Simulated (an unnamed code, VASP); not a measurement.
## Cu2O (Cuprite) in two plane-wave programs

Aim: how closely do two programs agree when they are given the same cell, functional and k mesh?

Program: the unnamed code. Level of theory: plane waves, with VASP 6.6.1 beside it; band structure at LDA and band structure at HSE06. Results are calculated unless marked as measured.

### Step 1. The structure

Symmetry: Pn-3m, No. 224, cubic system. Conventional cell: a = 4.179 Å, b = 4.179 Å, c = 4.179 Å, α = 90.00°, β = 90.00°, γ = 90.00°. Cu has 2 O at 1.81 Å nearest. Nearest to O lie 4 Cu at 1.81 Å. Farther neighbours and most contacts between anions are not listed.

Structure file:

```cif
data_structure
_symmetry_space_group_name_H-M 'Pn-3m:1'
_symmetry_Int_Tables_number 224
_cell_length_a 4.1793
_cell_length_b 4.1793
_cell_length_c 4.1793
_cell_angle_alpha 90.000
_cell_angle_beta 90.000
_cell_angle_gamma 90.000
_cell_volume 73.00
loop_
_atom_site_label
_atom_site_type_symbol
_atom_site_symmetry_multiplicity
_atom_site_Wyckoff_symbol
_atom_site_fract_x
_atom_site_fract_y
_atom_site_fract_z
_atom_site_occupancy
Cu1 Cu 4 b 0.75000 0.25000 0.75000 1
O1 O 2 a 0.50000 0.50000 0.50000 1
```

### Step 2. The unnamed code: band structure, LDA

The unnamed code runs on its default PAW (the set named soft_2) files.

The same path points are solved in both programs, so levels can be compared one by one.

Input file input.yaml:

```yaml
crystal:
  lattice:
    - [4.1793353169, 0.0, 0.0]
    - [0.0, 4.1793353169, 0.0]
    - [0.0, 0.0, 4.1793353169]
  atoms:
    - { symbol: Cu, position: [0.75, 0.25, 0.75] }
    - { symbol: Cu, position: [0.25, 0.75, 0.75] }
    - { symbol: Cu, position: [0.75, 0.75, 0.25] }
    - { symbol: Cu, position: [0.25, 0.25, 0.25] }
    - { symbol: O, position: [0.5, 0.5, 0.5] }
    - { symbol: O, position: [0.0, 0.0, 0.0] }
hamiltonian:
  xc: lda
  pseudopotentials: { kind: paw }
kpoints:
  mp_grid: { grid: [6, 6, 6] }
  band_path:
    path:
      - [0.0, 0.0, 0.0]
      - [0.0, 0.07143, 0.0]
      - [0.0, 0.21429, 0.0]
      - [0.0, 0.28571, 0.0]
      - [0.0, 0.42857, 0.0]
      - [0.0, 0.5, 0.0]
      - [0.07143, 0.5, 0.0]
      - [0.21429, 0.5, 0.0]
      - [0.28571, 0.5, 0.0]
      - [0.42857, 0.5, 0.0]
      - [0.5, 0.5, 0.0]
      - [0.42857, 0.42857, 0.0]
      - [0.28571, 0.28571, 0.0]
      - [0.14286, 0.14286, 0.0]
      - [0.07143, 0.07143, 0.0]
      - [0.0, 0.0, 0.0]
      - [0.07143, 0.07143, 0.07143]
      - [0.21429, 0.21429, 0.21429]
      - [0.35714, 0.35714, 0.35714]
      - [0.42857, 0.42857, 0.42857]
      - [0.5, 0.5, 0.5]
      - [0.35714, 0.5, 0.35714]
      - [0.28571, 0.5, 0.28571]
      - [0.14286, 0.5, 0.14286]
      - [0.07143, 0.5, 0.07143]
      - [0.5, 0.5, 0.0]
      - [0.5, 0.5, 0.14286]
      - [0.5, 0.5, 0.21429]
      - [0.5, 0.5, 0.35714]
      - [0.5, 0.5, 0.5]
    npoints: 1
scf:
  occupations: { method: gaussian, width: 0.03 }
  n_extra_bands: 9
output:
  forces: true
  stress: true
  eigenvalues: true
```

Launch:

```
dft run input.yaml --threads 4 --pin off --max-ram 9216MiB --backend cpu --events-out ev --progress --plain --runs-dir out
```

Numbers of over 12 decimals in the logs are rounded to 6 here.

Output:

```text
scf.n_extra_bands = 9 over 44 filled bands (N_el = 88.0): the run solves 53 bands
Engine: dft, x86_64-unknown-linux-gnu
Pseudopotentials: kind: paw
Pseudopotential: Cu, paw, valence charge 19, recommended cutoff 420 eV (normal), Cu.paw
Pseudopotential: O, paw, valence charge 6, recommended cutoff 420 eV (normal), O.paw
Functional definition: SPW92
  exchange = slater_x
  correlation = pw_c
Crystal: 6 atoms, lattice volume = 73.000 Å³
Basis set: ecut = 420 eV, 1365 PW (Γ)
Bands: 53, of which v1, the nominal top of the filled ones, is band 44 counted from 1 (43 counted from 0)
Symmetry: 48 space group operations
Space group: Pn-3m (ITA 224), of the structure as read, at distance tolerance 4.2e-5 Å
k-points: 20 of 216
Non-local potential: Cu, projectors of the file, l = 0: 3, l = 1: 2, l = 2: 3, l = 3: 1
Non-local potential: O, projectors of the file, l = 0: 2, l = 1: 2, l = 2: 1
PAW form: soft (Blöchl's): semilocal exchange-correlation on the pseudo side does not see the compensation charge
PAW frozen core: Cu, regenerated for the run's functional, and the local potential with it (the file was generated under x = pbe(κ = 0.804, μ = 0.219515), c = pbe(β = 0.066725))
PAW frozen core: O, regenerated for the run's functional, and the local potential with it (the file was generated under x = pbe(κ = 0.804, μ = 0.219515), c = pbe(β = 0.066725))
PAW one-centre angular grid: Cu, 590 points (default); XC on 64 Gauss nodes
PAW one-centre angular grid: O, 110 points (default); XC on 64 Gauss nodes
Initial density: superposition of atomic densities (neutral atoms: chi_scale 0, normalization atom), corrected by the library's trained network
Initial wavefunctions: pseudopotential atomic-orbital guess
Functional: x = slater, c = lda
SCF iter   1: F=—  HF=-27330.670277 eV  |F-HF|=—  |Δ(HF+E_count)|=         —  Δρ=2.39e-2  dr2=2.48e-1  ethr=1.77e-3  ⟨swp⟩=6.2  Hψ=3747  notcnv=0
preconditioner: auto → Resta (q_TF=auto, 2.815 Å⁻¹)  ε∞=11.0  [insulator: Δε(μ)=0.674 eV  Ē_g=10.286 eV  σ=0.030 eV  W_gap=1.00  n_scr=26 (ndim 8)  ℏωp=32.5 eV  f_vac=0.015  D(μ)=0.00/eV (n_scr^D=0)  ε∞_Penn≈11.0]
SCF iter   2: F=—  HF=-27330.629989 eV  |F-HF|=—  |Δ(HF+E_count)|=   4.03e-2  Δρ=1.12e-2  dr2=5.47e-2  ethr=2.82e-4  ⟨swp⟩=2.2  Hψ=1865  notcnv=0  defer=62
SCF iter   3: F=—  HF=-27330.609743 eV  |F-HF|=—  |Δ(HF+E_count)|=   2.02e-2  Δρ=5.17e-3  dr2=9.51e-3  ethr=6.21e-5  ⟨swp⟩=2.4  Hψ=1920  notcnv=0  defer=62
SCF iter   4: F=—  HF=-27330.607951 eV  |F-HF|=—  |Δ(HF+E_count)|=   1.79e-3  Δρ=1.88e-3  dr2=1.29e-3  ethr=1.08e-5  ⟨swp⟩=2.2  Hψ=1376  notcnv=0  defer=62
SCF iter   5: F=—  HF=-27330.607580 eV  |F-HF|=—  |Δ(HF+E_count)|=   3.71e-4  Δρ=3.33e-4  dr2=6.02e-5  ethr=1.46e-6  ⟨swp⟩=2.4  Hψ=1426  notcnv=0  defer=62
SCF iter   6: F=—  HF=-27330.607568 eV  |F-HF|=—  |Δ(HF+E_count)|=   1.19e-5  Δρ=8.68e-5  dr2=2.45e-6  ethr=6.84e-8  ⟨swp⟩=2.1  Hψ=1495  notcnv=0  defer=62
SCF iter   7: F=—  HF=-27330.607568 eV  |F-HF|=—  |Δ(HF+E_count)|=   2.00e-7  Δρ=3.37e-5  dr2=4.48e-7  ethr=2.79e-9  ⟨swp⟩=1.4  Hψ=1207  notcnv=0  defer=62
SCF iter   8: F=-27330.607568 eV  HF=-27330.607568 eV  |F-HF|=4.91e-9  |Δ(HF+E_count)|=   5.71e-9  Δρ=3.24e-6  dr2=8.42e-9  ethr=1.14e-10  ⟨swp⟩=8.2  Hψ=4155  notcnv=0
SCF 1 converged in 8 iterations: F = -27330.607568 eV  dr2 = 8.42e-9
  greatest PAW one-centre occupation: 1.000 electrons in one spin orbital (limit 2), on the Cu atom at site 0 (counted from 0), in its partial waves of l = 0
NSCF: frozen V_eff on 30 k-points
SCF converged after 8 iterations
Free energy (F): -27330.607568 eV
Harris-Foulkes:  -27330.607568 eV  (|F-HF|=4.91e-9)
Internal energy: -27330.607568 eV  (E = F + TS)
E sigma→0 (E₀):  -27330.607568 eV
Fermi energy:    11.909872 eV
--- Per-component energies (eV) ---
  E_band       = -1783.817738
  E_kinetic    = 1547.758146
  E_local      = -19342.503209  (includes V_loc(G=0)·N_el)
  E_nonlocal   = 1692.999574
  E_hartree    = 8428.261702
  E_xc         = -495.833659
  E_vxc        = -641.435292  (∫ρ·V_xc dr)
  E_paw        = -6676.588932  (= ΣΔE_a)
  E_vpaw       = -1897.170892  (= ΣTr[D̂ρ^β])
  E_aug_tail   = 0.005771  (compensation charges beyond the density's cutoff)
  E_ewald      = -12486.699444
  E_core_change = 1.992483  (= ΣΔE_core)
  E_smearing   = -0.000000  (= −TS)
  E_closure    = 0.000000  (closes the sum)
  Σ components = -27330.607568   (vs F -27330.607568, Δ=0.00e0)
--- Forces (eV/Å), atoms counted from 1 ---
  atom   1  Cu     0.00000000    -0.00000000     0.00000000
  atom   2  Cu     0.00000000    -0.00000000     0.00000000
  atom   3  Cu     0.00000000    -0.00000000    -0.00000000
  atom   4  Cu     0.00000000    -0.00000000     0.00000000
  atom   5  O      0.00000000     0.00000000     0.00000000
  atom   6  O     -0.00000000    -0.00000000    -0.00000000
  max |Σ_I F_I| component: 3.47e-18 eV/Å
--- Stress (GPa, compression-positive) ---
       -1.326415       0.000000       0.000000
        0.000000      -1.326415       0.000000
        0.000000       0.000000      -1.326415
  P = ⅓ Tr σ = -1.3264 GPa (-13.264 kbar)
--- Band table (eV; the first three rows and the last of 20) ---
  k-point 0: bands = [... 40 lower, 9.8773, 11.5681, 11.5681, 11.5681, 12.2502, 12.5672, 12.5672, 19.7690, ... 5 higher]
  k-point 1: bands = [... 40 lower, 9.8508, 10.5695, 11.4916, 11.4916, 12.4934, 13.0454, 13.6460, 19.2771, ... 5 higher]
  k-point 2: bands = [... 40 lower, 10.0454, 10.0454, 11.2854, 11.2854, 13.1517, 14.1974, 14.3908, 17.6013, ... 5 higher]
  k-point 19: bands = [... 40 lower, 10.4966, 10.9520, 10.9520, 10.9520, 13.8939, 13.8939, 13.8939, 16.6168, ... 5 higher]
```

It took 2.4 s on 4 threads of Intel Xeon Platinum 8559C (Emerald Rapids), shared host; peak memory 0.46 GiB.

In the SCF lines HF is the Harris–Foulkes energy and dr2 the Hartree energy of the density residual, in eV; the loop may stop once dr2 is under the threshold and the program's other checks hold. Hψ counts applications of the Hamiltonian.

### Step 3. VASP: band structure, LDA

The same cell, functional (in two slightly different forms), mesh and smearing now go to VASP, with its own data sets and cutoff.

Lines of VASP's logs that name or quote its potential files are left out.

Input file INCAR:

```
SYSTEM = Cu2O
PREC = Accurate
ENCUT = 460
EDIFF = 1E-06
NELM = 100
ISMEAR = 0
SIGMA = 0.03
LREAL = .FALSE.
ALGO = Normal
GGA = CA
NBANDS = 44
LORBIT = 11
LWAVE = .FALSE.
LCHARG = .FALSE.
KPAR = 4
LASPH = .TRUE.
```

Input file POSCAR:

```
Cu2O
1.0
    4.1793353169      0.0000000000      0.0000000000
    0.0000000000      4.1793353169      0.0000000000
    0.0000000000      0.0000000000      4.1793353169
Cu O
4 2
Direct
    0.7500000000      0.2500000000      0.7500000000
    0.2500000000      0.7500000000      0.7500000000
    0.7500000000      0.7500000000      0.2500000000
    0.2500000000      0.2500000000      0.2500000000
    0.5000000000      0.5000000000      0.5000000000
    0.0000000000      0.0000000000      0.0000000000
```

Input file KPOINTS:

```
Automatic mesh
0
Gamma
6 6 6
0 0 0
```

Input file KPOINTS_OPT:

```
Line mode
8
Line-mode
Reciprocal
  0.00000000   0.00000000   0.00000000 GAMMA
  0.00000000   0.50000000   0.00000000 X

  0.00000000   0.50000000   0.00000000 X
  0.50000000   0.50000000   0.00000000 M

  0.50000000   0.50000000   0.00000000 M
  0.00000000   0.00000000   0.00000000 GAMMA

  0.00000000   0.00000000   0.00000000 GAMMA
  0.50000000   0.50000000   0.50000000 R

  0.50000000   0.50000000   0.50000000 R
  0.00000000   0.50000000   0.00000000 X

  0.50000000   0.50000000   0.00000000 M
  0.50000000   0.50000000   0.50000000 R
```

PAW data sets: Cu and O (LDA family, release 64).

Launch:

```
mpirun -np 4 vasp_std
```

Output:

```text
[banner, memory and clock lines left out]
running    4 mpi-ranks, on    1 nodes
 distrk:  each k-point on    1 cores,    4 groups
 distr:  one band on    1 cores,    1 groups

 POSCAR found type information on POSCAR CuO
 POSCAR found :  2 types and       6 ions
 LDA part: xc-table for (Slater(with rela. corr.)+CA(PZ))
 , standard interpolation
 POSCAR, INCAR and KPOINTS ok, starting setup
 FFT: planning ... GRIDC
 FFT: planning ... GRID_SOFT
 FFT: planning ... GRID
 WAVECAR not read
 entering main loop
       N       E                     dE             d eps       ncg     rms          rms(c)
DAV:   1     0.536109864013E+03    0.53611E+03   -0.21733E+04  1804   0.190E+03
DAV:   2     0.577038467518E+02   -0.47841E+03   -0.44095E+03  1760   0.397E+02
DAV:   3    -0.337110941001E+02   -0.91415E+02   -0.85383E+02  1872   0.188E+02
DAV:   4    -0.388014269112E+02   -0.50903E+01   -0.50284E+01  2424   0.552E+01
DAV:   5    -0.388665943025E+02   -0.65167E-01   -0.65134E-01  2408   0.670E+00    0.189E+01
DAV:   6    -0.360686324179E+02    0.27980E+01   -0.39656E+01  2288   0.120E+02    0.125E+01
DAV:   7    -0.326454721719E+02    0.34232E+01   -0.12067E+01  2404   0.763E+01    0.277E+00
DAV:   8    -0.326441210084E+02    0.13512E-02   -0.77005E-01  2248   0.507E+00    0.159E+00
DAV:   9    -0.326044720705E+02    0.39649E-01   -0.46786E-02  2176   0.257E+00    0.454E-01
DAV:  10    -0.326012961998E+02    0.31759E-02   -0.13464E-02  2436   0.163E+00    0.136E-01
DAV:  11    -0.326010827397E+02    0.21346E-03   -0.14032E-03  2584   0.397E-01    0.520E-02
DAV:  12    -0.326010387502E+02    0.43989E-04   -0.19414E-04  2420   0.148E-01    0.110E-02
DAV:  13    -0.326010400525E+02   -0.13024E-05   -0.28779E-05  2432   0.533E-02    0.472E-03
DAV:  14    -0.326010398666E+02    0.18598E-06   -0.19822E-06  1304   0.214E-02
   1 F= -.32601040E+02 E0= -.32601040E+02  d E =-.163817E-19
 Start KPOINTS_OPT (optional k-point list driver)
k-point batch [1-20\48]
       N       E                     dE             ncg
DAV:   1     0.118934718295E+05   -0.10086E+05     1812
DAV:   2     0.266042829701E+04   -0.92330E+04     1760
DAV:   3     0.884361242923E+03   -0.17761E+04     1884
DAV:   4     0.783491365581E+03   -0.10087E+03     2276
DAV:   5     0.782083486291E+03   -0.14079E+01     2144
DAV:   6     0.782052533645E+03   -0.30953E-01     2248
DAV:   7     0.782051382341E+03   -0.11513E-02     2192
DAV:   8     0.782051323391E+03   -0.58949E-04     2020
DAV:   9     0.782051320186E+03   -0.32054E-05     1600
DAV:  10     0.782051319799E+03   -0.38705E-06     1212
[...]
k-point batch [41-48\48]
       N       E                     dE             ncg
DAV:   1     0.245472345694E+05   -0.98110E+04      740
DAV:   2     0.208769164866E+05   -0.36703E+04      712
DAV:   3     0.201944891405E+05   -0.68243E+03      772
DAV:   4     0.201604761409E+05   -0.34013E+02      928
DAV:   5     0.201600312583E+05   -0.44488E+00      888
DAV:   6     0.201600214483E+05   -0.98101E-02      936
DAV:   7     0.201600211356E+05   -0.31270E-03      888
DAV:   8     0.201600211233E+05   -0.12276E-04      728
DAV:   9     0.201600211227E+05   -0.63945E-06      616
```

OUTCAR, selected parts (step 3):

```text
ion  position               nearest neighbor table
   1  0.750  0.250  0.750-   5 1.81   6 1.81
   2  0.250  0.750  0.750-   5 1.81   6 1.81
   3  0.750  0.750  0.250-   5 1.81   6 1.81
   4  0.250  0.250  0.250-   5 1.81   6 1.81
   5  0.500  0.500  0.500-   1 1.81   2 1.81   3 1.81   4 1.81
   6  0.000  0.000  0.000-   1 1.81   2 1.81   3 1.81   4 1.81

  LATTYP: Found a simple cubic cell.
 ALAT       =     4.1793353169

 Subroutine GETGRP returns: Found 48 space group operations
 (whereof 24 operations were pure point group operations)

The static configuration has the point symmetry T_d .
 The point group associated with its full space group is O_h .

 Found     20 irreducible k-points:

   k-points           NKPTS =     20   k-points in BZ     NKDIM =     20   number of bands    NBANDS=     44

   dimension x,y,z NGX =    30 NGY =   30 NGZ =   30
   dimension x,y,z NGXF=    60 NGYF=   60 NGZF=   60

   ENCUT  =  460.0 eV  33.81 Ry    5.81 a.u.   7.31  7.31  7.31*2*pi/ulx,y,z

   NELECT =      56.0000    total number of electrons

 k-points in reciprocal lattice and weights: Automatic mesh
   0.00000000  0.00000000  0.00000000       0.005
   0.16666667  0.00000000  0.00000000       0.028
   0.33333333  0.00000000  0.00000000       0.028
   0.50000000  0.00000000  0.00000000       0.014
   0.16666667  0.16666667  0.00000000       0.056
   0.33333333  0.16666667  0.00000000       0.111
   0.50000000  0.16666667  0.00000000       0.056
   0.33333333  0.33333333  0.00000000       0.056
   0.50000000  0.33333333  0.00000000       0.056
[...]
0.50000000  0.50000000  0.33333333       0.028
   0.50000000  0.50000000  0.50000000       0.005

 average (electrostatic) potential at core
       1 -66.5342       2 -66.5342       3 -66.5342       4 -66.5342       5 -72.7173
       6 -72.7173

 E-fermi :   5.2978

 k-point     1 :       0.0000    0.0000    0.0000
  band No.  band energies     occupation
    ...
     24       3.3989      2.00000
     25       3.3989      2.00000
     26       5.1149      2.00000
     27       5.1149      2.00000
     28       5.1149      2.00000
     29       5.8056      0.00000
     30       6.1526      0.00000
     31       6.1526      0.00000
     32      13.3697      0.00000
     33      13.3697      0.00000
    ...

 k-point     2 :       0.1667    0.0000    0.0000
  band No.  band energies     occupation
    ...
     24       3.3754      2.00000
     25       3.3754      2.00000
     26       4.1286      2.00000
     27       5.0391      2.00000
     28       5.0391      2.00000
     29       6.0513      0.00000
     30       6.6259      0.00000
     31       7.2184      0.00000
     32      12.8762      0.00000
     33      13.2136      0.00000
    ...

 k-point     3 :       0.3333    0.0000    0.0000
  band No.  band energies     occupation
    ...
     24       3.2910      2.00000
     25       3.5896      2.00000
     26       3.5896      2.00000
     27       4.8338      2.00000
     28       4.8338      2.00000
     29       6.7153      0.00000
     30       7.7732      0.00000
     31       7.9614      0.00000
     32      11.1790      0.00000
     33      12.9274      0.00000
    ...

  Total       -0.3282151     -0.3282151     -0.3282151     -0.0000000      0.0000000     -0.0000000
  in kB       -7.2035650     -7.2035650     -7.2035650     -0.0000000      0.0000000     -0.0000000
  external PRESSURE =      -7.2035650 kB  Pullay stress =       0.0000000 kB

  energy-cutoff  :      460.00
  volume of cell :       73.00
      direct lattice vectors                 reciprocal lattice vectors
     4.179335317  0.000000000  0.000000000     0.239272498  0.000000000  0.000000000
     0.000000000  4.179335317  0.000000000     0.000000000  0.239272498  0.000000000
     0.000000000  0.000000000  4.179335317     0.000000000  0.000000000  0.239272498

 POSITION                                       TOTAL-FORCE (eV/Angst)
 -----------------------------------------------------------------------------------
      3.13450      1.04483      3.13450        -0.000000     -0.000000     -0.000000
      1.04483      3.13450      3.13450         0.000000      0.000000      0.000000
      3.13450      3.13450      1.04483        -0.000000     -0.000000      0.000000
      1.04483      1.04483      1.04483        -0.000000      0.000000      0.000000
      2.08967      2.08967      2.08967         0.000000     -0.000000     -0.000000
      0.00000      0.00000      0.00000         0.000000     -0.000000     -0.000000
 -----------------------------------------------------------------------------------
    total drift:                                0.000000      0.000000      0.000000

  FREE ENERGIE OF THE ION-ELECTRON SYSTEM (eV)
  ---------------------------------------------------
  free  energy   TOTEN  =       -32.6010398666 eV

  energy  without entropy=      -32.6010398666  energy(sigma->0) =      -32.60103987

 total charge
# of ion       s       p       d       tot
------------------------------------------
    1        0.452   0.370   9.236  10.058
    2        0.452   0.370   9.236  10.058
    3        0.452   0.370   9.236  10.058
    4        0.452   0.370   9.236  10.058
    5        1.539   3.502   0.000   5.041
    6        1.539   3.502   0.000   5.041
--------------------------------------------------
tot          4.884   8.485  36.945  50.314

[... 3 further parts left out ...]
```

This run has no spin polarisation, although Cu can carry a moment.

### Step 4. Differences

Known differences besides the PAW data sets themselves: the two LDA forms differ slightly; the data sets hold 88 valence electrons in the unnamed code (default PAW (the set named soft_2) files) and 56 in VASP; the cutoff is 420 eV in the unnamed code and 460 eV in VASP; the unnamed code makes its cores anew for this functional, VASP keeps those of its LDA data sets. Total energies have different zeros and are not compared.

Both answers:

```csv
quantity,unnamed code,VASP,difference
pressure (GPa),-1.33,-0.72,-0.61
gap over the path points (eV),0.682,0.691,-0.009
```

Levels at points of the path, from each program's valence-band top (eV; 4 filled, then empty):

```csv
k (reciprocal lattice),unnamed code,VASP
0.000 0.000 0.000,-1.69 0.00 0.00 0.00 0.68 1.00 1.00,-1.72 0.00 0.00 0.00 0.69 1.04 1.04
0.000 0.071 0.000,-1.70 -0.31 -0.01 -0.01 0.73 1.09 1.33,-1.72 -0.30 -0.01 -0.01 0.74 1.13 1.36
0.000 0.214 0.000,-1.72 -1.32 -0.12 -0.12 1.08 1.75 2.41,-1.73 -1.31 -0.12 -0.12 1.09 1.79 2.43
0.000 0.286 0.000,-1.62 -1.62 -0.21 -0.21 1.36 2.25 2.74,-1.63 -1.63 -0.21 -0.21 1.38 2.28 2.76
0.000 0.429 0.000,-1.34 -1.34 -0.41 -0.41 2.06 2.68 3.48,-1.34 -1.34 -0.41 -0.41 2.08 2.71 3.50
0.000 0.500 0.000,-1.29 -1.29 -0.45 -0.45 2.40 2.40 4.18,-1.29 -1.29 -0.45 -0.45 2.42 2.42 4.21
0.071 0.500 0.000,-1.30 -1.30 -0.46 -0.46 2.41 2.41 4.14,-1.30 -1.30 -0.46 -0.46 2.44 2.44 4.17
0.214 0.500 0.000,-1.34 -1.34 -0.57 -0.57 2.38 2.38 3.95,-1.34 -1.34 -0.57 -0.57 2.40 2.40 3.98
0.286 0.500 0.000,-1.35 -1.35 -0.63 -0.63 2.26 2.26 3.91,-1.35 -1.35 -0.63 -0.63 2.28 2.28 3.94
0.429 0.500 0.000,-1.32 -1.32 -0.71 -0.71 1.98 1.98 3.94,-1.32 -1.32 -0.71 -0.71 2.00 2.00 3.97
```

Among the levels compared (up to four filled and three empty ones at each point), filled levels agree within 25 meV and empty ones within 42 meV. The unnamed code's pressure holds a Pulay correction of 0.51 GPa; VASP's holds none.

(Part 1 of 2 ends here.)

[Lines on the potential files, build, host, timing and source positions are cut from VASP's logs without a mark.]

[Logs are printed without paths, hosts, clocks, repeated set-up lines and the standing remarks that a program may print on its own settings, such as how far it seeks lower states.]

[Hosts, paths, dates, database ids (printed as entryN), source tags and the programs' standing remarks are cut or masked in the printed files.]
